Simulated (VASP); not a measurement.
# Be4AlNi (F-43m) in VASP: settings compared, part 2 of 2

VASP 6.6.1. Earlier steps stand in the parts before.

### 4 Single point, r2SCAN, collinear spin, ferromagnetic start

The input, POSCAR:

```
Be4AlNi
1.0
    0.0000000000      2.9993480000      2.9993480000
    2.9993480000      0.0000000000      2.9993480000
    2.9993480000      2.9993480000      0.0000000000
Be Al Ni
4 1 1
Direct
    0.3736240000      0.3736240000      0.3736240000
    0.8791280000      0.3736240000      0.3736240000
    0.3736240000      0.3736240000      0.8791280000
    0.3736240000      0.8791280000      0.3736240000
    0.7500000000      0.7500000000      0.7500000000
    0.0000000000      0.0000000000      0.0000000000
```

The input, INCAR.step1:

```
SYSTEM = Be4AlNi
PREC = Accurate
ENCUT = 520
ISMEAR = -1
SIGMA = 0.15
LREAL = .FALSE.
LASPH = .TRUE.
NELM = 150
ISPIN = 2
MAGMOM = 0 0 0 0 0 2
LMAXMIX = 4
NBANDS = 24
GGA = PE
ALGO = Normal
EDIFF = 1E-4
LWAVE = .TRUE.
LCHARG = .FALSE.
```

The input, INCAR.step2:

```
SYSTEM = Be4AlNi
PREC = Accurate
ENCUT = 520
EDIFF = 1E-7
ISMEAR = -1
SIGMA = 0.15
LREAL = .FALSE.
LASPH = .TRUE.
NELM = 150
ALGO = Normal
ISIF = 2
LWAVE = .FALSE.
LCHARG = .FALSE.
ISPIN = 2
MAGMOM = 0 0 0 0 0 2
LORBIT = 11
LMAXMIX = 4
METAGGA = R2SCAN
LMIXTAU = .TRUE.
NBANDS = 24
ISTART = 1
```

The input, KPOINTS:

```
Automatic mesh
0
G
  7 7 7
  0 0 0
```

Potentials or basis: VASP PAW PBE potentials, release 64 (Be, Al, Ni).

The run is started by

```console
$ cat potpaw_PBE.64/Be/POTCAR potpaw_PBE.64/Al/POTCAR potpaw_PBE.64/Ni/POTCAR > POTCAR
$ cp INCAR.step1 INCAR
$ mpirun -np 1 vasp_std > vasp.out
$ cp INCAR.step2 INCAR
$ mpirun -np 1 vasp_std > vasp.out
```

OUTCAR:

```text
SYSTEM = Be4AlNi
   PREC = Accurate
   ENCUT = 520
   EDIFF = 1E-7
   ISMEAR = -1
   LREAL = .FALSE.
   LASPH = .TRUE.
   NELM = 150
   ISIF = 2
   ISPIN = 2
   LORBIT = 11
   METAGGA = R2SCAN
   ISTART = 1

 ion  position               nearest neighbor table
   1  0.374  0.374  0.374-   2 2.10   3 2.10   4 2.10   2 2.14   4 2.14   3 2.14   6 2.48   6 2.48
                             6 2.48   5 2.49   5 2.49   5 2.49
   2  0.879  0.374  0.374-   1 2.10   3 2.10   4 2.10   4 2.14   3 2.14   1 2.14   6 2.48   6 2.48
                             6 2.48   5 2.49   5 2.49   5 2.49
   3  0.374  0.374  0.879-   1 2.10   2 2.10   4 2.10   4 2.14   2 2.14   1 2.14   6 2.48   6 2.48
                             6 2.48   5 2.49   5 2.49   5 2.49
   4  0.374  0.879  0.374-   1 2.10   2 2.10   3 2.10   2 2.14   3 2.14   1 2.14   6 2.48   6 2.48
                             6 2.48   5 2.49   5 2.49   5 2.49
   5  0.750  0.750  0.750-   1 2.49   3 2.49   4 2.49   1 2.49   2 2.49   3 2.49   1 2.49   2 2.49
                             4 2.49   2 2.49   3 2.49   4 2.49   6 2.60   6 2.60   6 2.60   6 2.60
   6  0.000  0.000  0.000-   1 2.48   2 2.48   4 2.48   2 2.48   3 2.48   3 2.48   4 2.48   2 2.48
                             3 2.48   1 2.48   4 2.48   1 2.48   5 2.60   5 2.60   5 2.60   5 2.60

  LATTYP: Found a face centered cubic cell.
 ALAT       =     5.9986960000

  Lattice vectors:

 A1 = (   0.0000000000,   2.9993480000,   2.9993480000)
 A2 = (   2.9993480000,   0.0000000000,   2.9993480000)
 A3 = (   2.9993480000,   2.9993480000,   0.0000000000)

Analysis of symmetry for initial positions (statically):
=====================================================================
 Subroutine PRICEL returns:
 Original cell was already a primitive cell.

 Routine SETGRP: Setting up the symmetry group for a
 face centered cubic supercell.

 Subroutine GETGRP returns: Found 24 space group operations
 (whereof 24 operations were pure point group operations)
 out of a pool of 48 trial point group operations.

The static configuration has the point symmetry T_d .

Analysis of symmetry for dynamics (positions and initial velocities):
=====================================================================
 Subroutine PRICEL returns:
 Original cell was already a primitive cell.

 Routine SETGRP: Setting up the symmetry group for a
 face centered cubic supercell.

 Subroutine GETGRP returns: Found 24 space group operations
 (whereof 24 operations were pure point group operations)
 out of a pool of 48 trial point group operations.

The dynamic configuration has the point symmetry T_d .

Analysis of structural, dynamic, and magnetic symmetry:
=====================================================================
 Subroutine PRICEL returns:
 Original cell was already a primitive cell.

 Routine SETGRP: Setting up the symmetry group for a
 face centered cubic supercell.

 Subroutine GETGRP returns: Found 24 space group operations
 (whereof 24 operations were pure point group operations)
 out of a pool of 48 trial point group operations.

The overall configuration has the point symmetry T_d .

 Subroutine INISYM returns: Found 24 space group operations
 (whereof 24 operations are pure point group operations),
 and found     1 'primitive' translations

[... 104 lines left out ...]
   ISYM   =      2    0-nonsym 1-usesym 2-fastsym
   POTIM  = 0.5000    time-step for ionic-motion
   TEBEG  =    0.0;   TEEND  =   0.0 temperature during run
   PSTRESS=    0.0 pullay stress
   NELECT =      21.0000    total number of electrons
   NUPDOWN=      -1.0000    fix difference up-down
   EMIN   =  10.00;   EMAX   =-10.00  energy-range for DOS
   EFERMI =   0.00;   METHOD = LEGACY
   ISMEAR =    -1;   SIGMA  =   0.15  broadening in eV -4-tet -1-fermi 0-gaus
   EFERMI_NEDOS =   21; number of points for ismear=-14 and -15
   IALGO  =     38    algorithm
   IMIX   =      4    mixing-type and parameters
     AMIX     =   0.40;   BMIX     =  1.00
     AMIX_MAG =   1.60;   BMIX_MAG =  1.00
  volume/ion in A,a.u.               =       8.99        60.70
  Fermi-wavevector in a.u.,A,eV,Ry     =   1.195211  2.258620 19.436306  1.428528
  Thomas-Fermi vector in A             =   2.331182
   LORBIT       =     11    0 simple, 1 ext, 2 COOP (PROOUT), +10 PAW based schemes
   METAGGA = R2SCAN    functional components
   LHFCALC =     F    Hartree Fock is set to
   AEXX    =    0.0000 exact exchange contribution
   IVDW    =     0    specifies the selected vdW correction
   LEPSILON=     F    determine dielectric tensor
   LRPA    =     F    only Hartree local field effects (RPA)
 spin polarized calculation
  energy-cutoff  :      520.00
  volume of cell :       53.96
 maximum number of plane-waves:      1468
   NGX = 15   NGY = 15   NGZ = 15

 number of electron      21.0000003 magnetization       0.0000001

 number of electron      21.0000003 magnetization      -0.0000000

 Free energy of the ion-electron system (eV)
  ---------------------------------------------------
  ext. energy  EPLUGINS =         0.00000000
  ---------------------------------------------------
  free energy    TOTEN  =       -37.92973620 eV

  energy without entropy =      -37.83322855  energy(sigma->0) =      -37.88148237

 E-fermi :   8.6965     XC(G=0): -12.1515

 val. band max:        8.5337291476   @ k =  -0.2857   0.4286   0.1429
 cond. band min:       8.7062833817   @ k =   0.1429   0.1429   0.0000
 fundamental gap:      0.1725542341
 Fermi energy:         8.6965118866

 spin component 1

 k-point     1 :       0.0000    0.0000    0.0000
  band No.  band energies     occupation
      1      -3.6270      1.00000
      2       4.2201      1.00000
      3       4.2201      1.00000
      4       4.2201      1.00000
      5       4.4893      1.00000
      6       5.2276      1.00000
[... 489 lines left out ...]
     21      20.3695      0.00000
     22      21.8659      0.00000
 Fermi energy:         8.6965118866

 spin component 2

 k-point     1 :       0.0000    0.0000    0.0000
  band No.  band energies     occupation
      1      -3.6270      1.00000
      2       4.2201      1.00000
      3       4.2201      1.00000
      4       4.2201      1.00000
      5       4.4893      1.00000
      6       5.2276      1.00000
[... 489 lines left out ...]
     21      20.3695      0.00000
     22      21.8659      0.00000
 [bands above 22 left out]

------------------------ aborting loop because EDIFF is reached ----------------------------------------

  FORCE on cell =-STRESS in cart. coord.  units (eV):
  Direction    XX          YY          ZZ          XY          YZ          ZX
  --------------------------------------------------------------------------------------
  -------------------------------------------------------------------------------------
  Total        0.1263455      0.1263455      0.1263455      0.0000000     -0.0000000     -0.0000000
  in kB        3.7511092      3.7511092      3.7511092      0.0000000     -0.0000000     -0.0000000
  external PRESSURE =       3.7511092 kB  Pullay stress =       0.0000000 kB

 VOLUME and BASIS-vectors are now :
 -----------------------------------------------------------------------------
  energy-cutoff  :      520.00
  volume of cell :       53.96
      direct lattice vectors                 reciprocal lattice vectors
     0.000000000  2.999348000  2.999348000    -0.166702897  0.166702897  0.166702897
     2.999348000  0.000000000  2.999348000     0.166702897 -0.166702897  0.166702897
     2.999348000  2.999348000  0.000000000     0.166702897  0.166702897 -0.166702897

 POSITION                                       TOTAL-FORCE (eV/Angst)
 -----------------------------------------------------------------------------------
      2.24126      2.24126      2.24126         0.055781      0.055781      0.055781
      2.24126      3.75744      3.75744         0.055781     -0.055781     -0.055781
      3.75744      3.75744      2.24126        -0.055781     -0.055781      0.055781
      3.75744      2.24126      3.75744        -0.055781      0.055781     -0.055781
      4.49902      4.49902      4.49902         0.000000      0.000000      0.000000
      0.00000      0.00000      0.00000         0.000000      0.000000      0.000000
 -----------------------------------------------------------------------------------
    total drift:                               -0.000001     -0.000001     -0.000001

  FREE ENERGIE OF THE ION-ELECTRON SYSTEM (eV)
  ---------------------------------------------------
  free  energy   TOTEN  =       -37.9297361975 eV

  energy  without entropy=      -37.8332285513  energy(sigma->0) =      -37.88148237

 total charge

# of ion       s       p       d       tot
------------------------------------------
    1        0.431   0.798   0.000   1.229
    2        0.431   0.798   0.000   1.229
    3        0.431   0.798   0.000   1.229
    4        0.431   0.798   0.000   1.229
    5        0.367   0.442   0.000   0.809
    6        0.450   0.607   8.382   9.439
--------------------------------------------------
tot          2.541   4.241   8.382  15.164

 magnetization (x)

# of ion       s       p       d       tot
------------------------------------------
    1       -0.000   0.000   0.000   0.000
    2       -0.000   0.000   0.000   0.000
    3       -0.000   0.000   0.000   0.000
    4       -0.000   0.000   0.000   0.000
    5       -0.000  -0.000   0.000  -0.000
    6        0.000   0.000   0.000   0.000
--------------------------------------------------
tot         -0.000   0.000   0.000   0.000
```

It took 2.8 min on 1 thread of Intel Xeon Platinum 8124M at 3.00GHz (Skylake/Cascade Lake), shared host; peak memory 0.24 GiB.

What came out:

```
Free energy                                           : -37.9297 eV
Pressure                                              : 0.4 GPa
Largest force                                         : 0.097 eV/Å
Net moment                                            : 0.00 μB per cell
Valence electrons inside the program's atomic spheres : Be 1.23; Al 0.81; Ni 9.44
```

Forces in eV/Å, atoms in the order of the input:
```
Be   0.056  0.056  0.056
Be   0.056 -0.056 -0.056
Be  -0.056 -0.056  0.056
Be  -0.056  0.056 -0.056
Al   0.000  0.000  0.000
Ni   0.000  0.000  0.000
```

Levels at points of the mesh, in eV from the Fermi level:
Spin up:
```
           k point  band 8  band 9  band 10  band 11  band 12  band 13
(0.00, 0.00, 0.00)   -1.39   -1.39    -1.39     1.81     1.81     1.81
```
Spin down:
```
           k point  band 6  band 7  band 8  band 9  band 10  band 11  band 12  band 13  band 14  band 15
(0.00, 0.00, 0.00)   -3.47   -3.47   -1.39   -1.39    -1.39     1.81     1.81     1.81     2.29     2.64
```

Caveat: the moments typed at the start vanished in this run; the PAW data sets were made with another functional, which shifts forces and pressure a little.
